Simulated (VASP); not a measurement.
# VOs (P-6m2) in VASP: further runs

The runs below take VOs through single point, with r2SCAN.

Program: VASP 6.6.1. These are calculated values, not measurements. Logs are shortened: lines on timing, memory, paths and dates and some standing lists are left out, and cuts for length are marked.

## Step 1: The cell of the first run

The structure is hexagonal, space group P-6m2 (No. 187). Conventional cell: a = 2.628 Å, b = 2.628 Å, c = 4.049 Å, α = 90.00°, β = 90.00°, γ = 120.00°. Within 3.3 Å of V (site symmetry -6m2) lie 6 Os at 2.53 Å and 6 V at 2.63 Å. Os (site symmetry -6m2) has 6 V at 2.53 Å and 6 Os at 2.63 Å within 3.3 Å.

## Step 2: Single point, r2SCAN (12.11 Å³/atom)

POSCAR

```
VOs
1.0
    2.6279178844      0.0000000000      0.0000000000
   -1.3139589422      2.2758436469      0.0000000000
    0.0000000000      0.0000000000      4.0492440192
V Os
1 1
Direct
    0.6666666667      0.3333333333      0.0000000000
    0.0000000000      0.0000000000      0.5000000000
```

INCAR.step1

```
SYSTEM = VOs
PREC = Accurate ; ENCUT = 660
ISMEAR = -1 ; SIGMA = 0.08
LREAL = .False. ; LASPH = .True.
NELM = 120 ; NBANDS = 18
GGA = PE ; ALGO = Normal
EDIFF = 1E-5 ; LWAVE = .True.
LCHARG = .False. ; GGA_COMPAT = .False.
```

INCAR.step2

```
SYSTEM = VOs
PREC = Accurate ; ENCUT = 660
EDIFF = 1E-6 ; ISMEAR = -1
SIGMA = 0.08 ; LREAL = .False.
LASPH = .True. ; NELM = 120
ALGO = Normal ; ISIF = 2
LWAVE = .False. ; LCHARG = .False.
METAGGA = R2SCAN ; LMIXTAU = .True.
NBANDS = 18 ; ISTART = 1
GGA_COMPAT = .False.
```

KPOINTS

```
Automatic mesh
0
Gamma
  12 12 7
  0 0 0
```

Potentials or basis: VASP PAW PBE potentials, release 64 (V_sv, Os).

Started as:

```console
cat potpaw_PBE.64/V_sv/POTCAR potpaw_PBE.64/Os/POTCAR > POTCAR
cp INCAR.step1 INCAR
mpirun -np 1 vasp_std > vasp.out
cp INCAR.step2 INCAR
mpirun -np 1 vasp_std > vasp.out
```

OUTCAR:

```text
SYSTEM = VOs
   PREC = Accurate
   ENCUT = 660
   EDIFF = 1E-6
   ISMEAR = -1
   LREAL = .False.
   LASPH = .True.
   NELM = 120
   ISIF = 2
   METAGGA = R2SCAN
   ISTART = 1

 ion  position               nearest neighbor table
   1  0.667  0.333  0.000-   2 2.53   2 2.53   2 2.53   2 2.53   2 2.53   2 2.53
   2  0.000  0.000  0.500-   1 2.53   1 2.53   1 2.53   1 2.53   1 2.53   1 2.53

  LATTYP: Found a hexagonal cell.
 ALAT       =     2.6279178844
 C/A-ratio  =     1.5408563727

  Lattice vectors:

 A1 = (   2.6279178844,   0.0000000000,   0.0000000000)
 A2 = (  -1.3139589422,   2.2758436469,   0.0000000000)
 A3 = (   0.0000000000,   0.0000000000,   4.0492440192)

Analysis of symmetry for initial positions (statically):
=====================================================================
 Subroutine PRICEL returns:
 Original cell was already a primitive cell.

 Routine SETGRP: Setting up the symmetry group for a
 hexagonal supercell.

 Subroutine GETGRP returns: Found 12 space group operations
 (whereof 12 operations were pure point group operations)
 out of a pool of 24 trial point group operations.

The static configuration has the point symmetry D_3h.

Analysis of symmetry for dynamics (positions and initial velocities):
=====================================================================
 Subroutine PRICEL returns:
 Original cell was already a primitive cell.

 Routine SETGRP: Setting up the symmetry group for a
 hexagonal supercell.

 Subroutine GETGRP returns: Found 12 space group operations
 (whereof 12 operations were pure point group operations)
 out of a pool of 24 trial point group operations.

The dynamic configuration has the point symmetry D_3h.

 Subroutine INISYM returns: Found 12 space group operations
 (whereof 12 operations are pure point group operations),
 and found     1 'primitive' translations

----------------------------------------------------------------------------------------

                                     Primitive cell

  volume of cell :      24.2174

  direct lattice vectors                    reciprocal lattice vectors
     2.627917884  0.000000000  0.000000000     0.380529394  0.219698748  0.000000000
    -1.313958942  2.275843647  0.000000000     0.000000000  0.439397496  0.000000000
     0.000000000  0.000000000  4.049244019     0.000000000  0.000000000  0.246959678

  length of vectors
     2.627917884  2.627917884  4.049244019     0.439397496  0.439397496  0.246959678

  position of ions in fractional coordinates (direct lattice)
     0.666666667  0.333333333  0.000000000
     0.000000000  0.000000000  0.500000000

  ion indices of the primitive-cell ions
   primitive index   ion index
                 1           1
                 2           2

----------------------------------------------------------------------------------------

 KPOINTS: Automatic mesh

Automatic generation of k-mesh.
 Grid dimensions read from file:
 generate k-points for:   12   12    7

 Generating k-lattice:

  Cartesian coordinates                     Fractional coordinates (reciprocal lattice)
     0.031710783  0.018308229  0.000000000     0.083333333  0.000000000  0.000000000
     0.000000000  0.036616458  0.000000000     0.000000000  0.083333333  0.000000000
     0.000000000  0.000000000  0.035279954     0.000000000  0.000000000  0.142857143

  Length of vectors
     0.036616458  0.036616458  0.035279954

  Shift w.r.t. Gamma in fractional coordinates (k-lattice)
     0.000000000  0.000000000  0.000000000

 Subroutine IBZKPT returns following result:
 ===========================================

 Found     76 irreducible k-points:

 Following reciprocal coordinates:
            Coordinates               Weight
  0.000000  0.000000  0.000000      1.000000
  0.083333  0.000000  0.000000      6.000000
  0.166667  0.000000  0.000000      6.000000
  0.250000  0.000000  0.000000      6.000000
  0.333333  0.000000  0.000000      6.000000
  0.416667  0.000000  0.000000      6.000000
[... 16 lines left out ...]
  0.250000  0.000000  0.142857     12.000000
  0.333333  0.000000  0.142857     12.000000
 [... further k-points ...]
   k-points           NKPTS =     76   k-points in BZ     NKDIM =     76   number of bands    NBANDS=     18
   number of dos      NEDOS =    301   number of ions     NIONS =      2
   total plane-waves  NPLWV =  20736
   dimension x,y,z NGX =    24 NGY =   24 NGZ =   36
   dimension x,y,z NGXF=    48 NGYF=   48 NGZF=   72
   ions per type =               1   1
   NGX,Y,Z   is equivalent  to a cutoff of  15.18, 15.18, 14.78 a.u.
   NGXF,Y,Z  is equivalent  to a cutoff of  30.37, 30.37, 29.56 a.u.
 SYSTEM =  VOs
   PREC   = accura    normal or accurate (medium, high low for compatibility)
   ISTART =      1    job   : 0-new  1-cont  2-samecut
   ICHARG =      0    charge: 1-file 2-atom 10-const
   ISPIN  =      1    spin polarized calculation?
   LNONCOLLINEAR =      F non collinear calculations
   LSORBIT =      F    spin-orbit coupling
   LASPH  =      T    aspherical Exc in radial PAW
   ENCUT  =  660.0 eV  48.51 Ry    6.96 a.u.   5.50  5.50  8.48*2*pi/ulx,y,z
   NELM   =    120;   NELMIN=  2; NELMDL=  0     # of ELM steps
   EDIFF  = 0.1E-05   stopping-criterion for ELM
   LREAL  =      F    real-space projection
   EDIFFG = 0.1E-04   stopping-criterion for IOM
   NSW    =      0    number of steps for IOM
   IBRION =     -1    ionic relax: 0-MD 1-quasi-New 2-CG
   NFREE  =      0    steps in history (QN), initial steepest desc. (CG)
   ISIF   =      2    stress and relaxation
   ISYM   =      2    0-nonsym 1-usesym 2-fastsym
   POTIM  = 0.5000    time-step for ionic-motion
   TEBEG  =    0.0;   TEEND  =   0.0 temperature during run
   PSTRESS=    0.0 pullay stress
   NELECT =      21.0000    total number of electrons
   NUPDOWN=      -1.0000    fix difference up-down
   EMIN   =  10.00;   EMAX   =-10.00  energy-range for DOS
   EFERMI =   0.00;   METHOD = LEGACY
   ISMEAR =    -1;   SIGMA  =   0.08  broadening in eV -4-tet -1-fermi 0-gaus
   EFERMI_NEDOS =   21; number of points for ismear=-14 and -15
   IALGO  =     38    algorithm
   IMIX   =      4    mixing-type and parameters
     AMIX     =   0.40;   BMIX     =  1.00
     AMIX_MAG =   1.60;   BMIX_MAG =  1.00
  volume/ion in A,a.u.               =      12.11        81.71
  Fermi-wavevector in a.u.,A,eV,Ry     =   1.561128  2.950104 33.159044  2.437121
  Thomas-Fermi vector in A             =   2.664239
   LORBIT       =      0    0 simple, 1 ext, 2 COOP (PROOUT), +10 PAW based schemes
   METAGGA = R2SCAN    functional components
   LHFCALC =     F    Hartree Fock is set to
   AEXX    =    0.0000 exact exchange contribution
   IVDW    =     0    specifies the selected vdW correction
   LEPSILON=     F    determine dielectric tensor
   LRPA    =     F    only Hartree local field effects (RPA)
 non-spin polarized calculation
  energy-cutoff  :      660.00
  volume of cell :       24.22
 maximum number of plane-waves:       956
 NGX is ok and might be reduce to    24
   NGX = 11   NGY = 11   NGZ = 17

 number of electron      20.9999999 magnetization

 Free energy of the ion-electron system (eV)
  ---------------------------------------------------
  ext. energy  EPLUGINS =         0.00000000
  ---------------------------------------------------
  free energy    TOTEN  =       -66.67249498 eV

  energy without entropy =      -66.61014976  energy(sigma->0) =      -66.64132237

 E-fermi :  11.2378     XC(G=0): -15.5263

 val. band max:       11.2348026915   @ k =   0.2500   0.2500   0.0000
 cond. band min:      11.2385749724   @ k =   0.2500   0.0000   0.2857
 fundamental gap:      0.0037722808
 Fermi energy:        11.2378426105

 k-point     1 :       0.0000    0.0000    0.0000
  band No.  band energies     occupation
      1     -55.2478      2.00000
      2     -28.0469      2.00000
      3     -27.5243      2.00000
      4     -27.5243      2.00000
      5       0.8870      2.00000
      6       4.5893      2.00000
[... 10 lines left out ...]
     17      23.6245      0.00000
     18      27.3223      0.00000

 k-point     2 :       0.0833    0.0000    0.0000
  band No.  band energies     occupation
      1     -55.2371      2.00000
      2     -28.0408      2.00000
      3     -27.5844      2.00000
      4     -27.5374      2.00000
      5       1.2219      2.00000
      6       4.8023      2.00000
[... 10 lines left out ...]
     17      23.5735      0.00000
     18      27.9414      0.00000

 k-point     3 :       0.1667    0.0000    0.0000
  band No.  band energies     occupation
      1     -55.2078      2.00000
      2     -28.0239      2.00000
      3     -27.7467      2.00000
      4     -27.5729      2.00000
      5       2.1381      2.00000
      6       5.3249      2.00000
[... 10 lines left out ...]
     17      23.3942      0.00000
     18      28.9311      0.00000

 k-point     4 :       0.2500    0.0000    0.0000
  band No.  band energies     occupation
      1     -55.1675      2.00000
      2     -28.0008      2.00000
      3     -27.9644      2.00000
      4     -27.6211      2.00000
      5       3.2983      2.00000
      6       5.6627      2.00000
[... 375 lines left out ...]
      4     -27.5734      2.00000
      5       2.3342      2.00000
      6       5.4507      2.00000
[... 10 lines left out ...]
     17      24.5083      0.00000
     18      28.7090      0.00000

 k-point    23 :       0.2500    0.0000    0.1429
  band No.  band energies     occupation
      1     -55.1668      2.00000
      2     -28.0074      2.00000
      3     -27.9605      2.00000
      4     -27.6218      2.00000
      5       3.4284      2.00000
      6       5.7812      2.00000
[... 10 lines left out ...]
     17      24.3799      0.00000
     18      27.4890      0.00000

 k-point    24 :       0.3333    0.0000    0.1429
  band No.  band energies     occupation
      1     -55.1267      2.00000
      2     -28.1755      2.00000
      3     -27.9780      2.00000
      4     -27.6698      2.00000
      5       3.9416      2.00000
      6       5.7516      2.00000
[... 10 lines left out ...]
     17      23.8504      0.00000
     18      25.6958      0.00000

 [... further k-points ...]

------------------------ aborting loop because EDIFF is reached ----------------------------------------

  FORCE on cell =-STRESS in cart. coord.  units (eV):
  Direction    XX          YY          ZZ          XY          YZ          ZX
  --------------------------------------------------------------------------------------
  -------------------------------------------------------------------------------------
  Total        7.9230781      7.9230781      7.8086879      0.0000000      0.0000000      0.0000000
  in kB      524.1750654    524.1750654    516.6072345      0.0000000      0.0000000      0.0000000
  external PRESSURE =     521.6524551 kB  Pullay stress =       0.0000000 kB

 VOLUME and BASIS-vectors are now :
 -----------------------------------------------------------------------------
  energy-cutoff  :      660.00
  volume of cell :       24.22
      direct lattice vectors                 reciprocal lattice vectors
     2.627917884  0.000000000  0.000000000     0.380529394  0.219698748  0.000000000
    -1.313958942  2.275843647  0.000000000     0.000000000  0.439397496  0.000000000
     0.000000000  0.000000000  4.049244019     0.000000000  0.000000000  0.246959678

 POSITION                                       TOTAL-FORCE (eV/Angst)
 -----------------------------------------------------------------------------------
      1.31396      0.75861      0.00000         0.000000      0.000000      0.000000
      0.00000      0.00000      2.02462        -0.000000     -0.000000      0.000000
 -----------------------------------------------------------------------------------
    total drift:                               -0.000000      0.000000      0.000000

  FREE ENERGIE OF THE ION-ELECTRON SYSTEM (eV)
  ---------------------------------------------------
  free  energy   TOTEN  =       -66.6724949840 eV

  energy  without entropy=      -66.6101497565  energy(sigma->0) =      -66.64132237
```

Run time: 2.1 min. Hardware: 1 thread of Intel Xeon 8481C, shared host; peak memory 0.2 GiB.

What came out:

```
Free energy            : -66.6725 eV
Pressure               : 52.2 GPa
Band gap on the k mesh : zero (an odd number of electrons rules out a gap without spin polarisation)
```

Caveat: the cell stands under pressure; the PAW data sets were made with another functional, which shifts forces and pressure a little; spin-orbit coupling is left out, which moves the levels of the heavy elements.

## Step 3: Single point, r2SCAN

This run uses another cell than the first one, of 14.08 Å³/atom.

POSCAR

```
VOs
1.0
    2.7634120060      0.0000000000      0.0000000000
   -1.3817060030      2.3931849983      0.0000000000
    0.0000000000      0.0000000000      4.2580210000
V Os
1 1
Direct
    0.6666666667      0.3333333333      0.0000000000
    0.0000000000      0.0000000000      0.5000000000
```

INCAR.step1

```
PREC     = Accurate       # precision mode
ENCUT    = 660            # plane-wave cutoff, eV
ISMEAR   = -1             # smearing method
SIGMA    = 0.08           # smearing width, eV
LREAL    = False          # projectors in reciprocal space
LASPH    = True           # aspherical terms in the spheres
NELM     = 120            # most SCF steps
NBANDS   = 18             # bands
GGA      = PE             # functional
ALGO     = Normal         # electronic algorithm
EDIFF    = 1E-5           # SCF threshold, eV
LWAVE    = True           # write WAVECAR
LCHARG   = False          # write CHGCAR
GGA_COMPAT= False
```

INCAR.step2

```
PREC     = Accurate       # precision mode
ENCUT    = 660            # plane-wave cutoff, eV
EDIFF    = 1E-6           # SCF threshold, eV
ISMEAR   = -1             # smearing method
SIGMA    = 0.08           # smearing width, eV
LREAL    = False          # projectors in reciprocal space
LASPH    = True           # aspherical terms in the spheres
NELM     = 120            # most SCF steps
ALGO     = Normal         # electronic algorithm
ISIF     = 2              # what is computed and relaxed
LWAVE    = False          # write WAVECAR
LCHARG   = False          # write CHGCAR
METAGGA  = R2SCAN         # meta-GGA
LMIXTAU  = True         
NBANDS   = 18             # bands
ISTART   = 1            
GGA_COMPAT= False
```

KPOINTS

```
regular mesh
0
Gamma
  12 12 7
```

Potentials or basis: VASP PAW PBE potentials, release 64 (V_sv, Os).

Started as:

```console
cat potpaw_PBE.64/V_sv/POTCAR potpaw_PBE.64/Os/POTCAR > POTCAR
cp INCAR.step1 INCAR
mpirun -np 1 vasp_std > vasp.out
cp INCAR.step2 INCAR
mpirun -np 1 vasp_std > vasp.out
```

Run time: 98 s. Hardware: 1 thread of Intel Xeon 8481C, shared host; peak memory 0.21 GiB.

The run converged. Its results:

```
Free energy            : -67.1566 eV
Pressure               : -5.6 GPa
Band gap on the k mesh : zero (an odd number of electrons rules out a gap without spin polarisation)
```

Stress tensor (GPa, compression positive):
```
-4.70  0.00  0.00
 0.00 -4.70  0.00
 0.00  0.00 -7.53
```

Levels at points of the mesh, in eV from the Fermi level:
| k point | band 8 | band 9 | band 10 | band 11 | band 12 | band 13 |
| --- | --- | --- | --- | --- | --- | --- |
| (0.00, 0.00, 0.00) | -2.10 | -0.24 | -0.11 | -0.11 | 0.40 | 0.40 |
| (0.50, 0.00, 0.00) | -1.76 | -1.73 | -0.36 | 0.25 | 2.69 | 3.13 |

Caveat: the cell stands under tension; the PAW data sets were made with another functional, which shifts forces and pressure a little; spin-orbit coupling is left out, which moves the levels of the heavy elements.
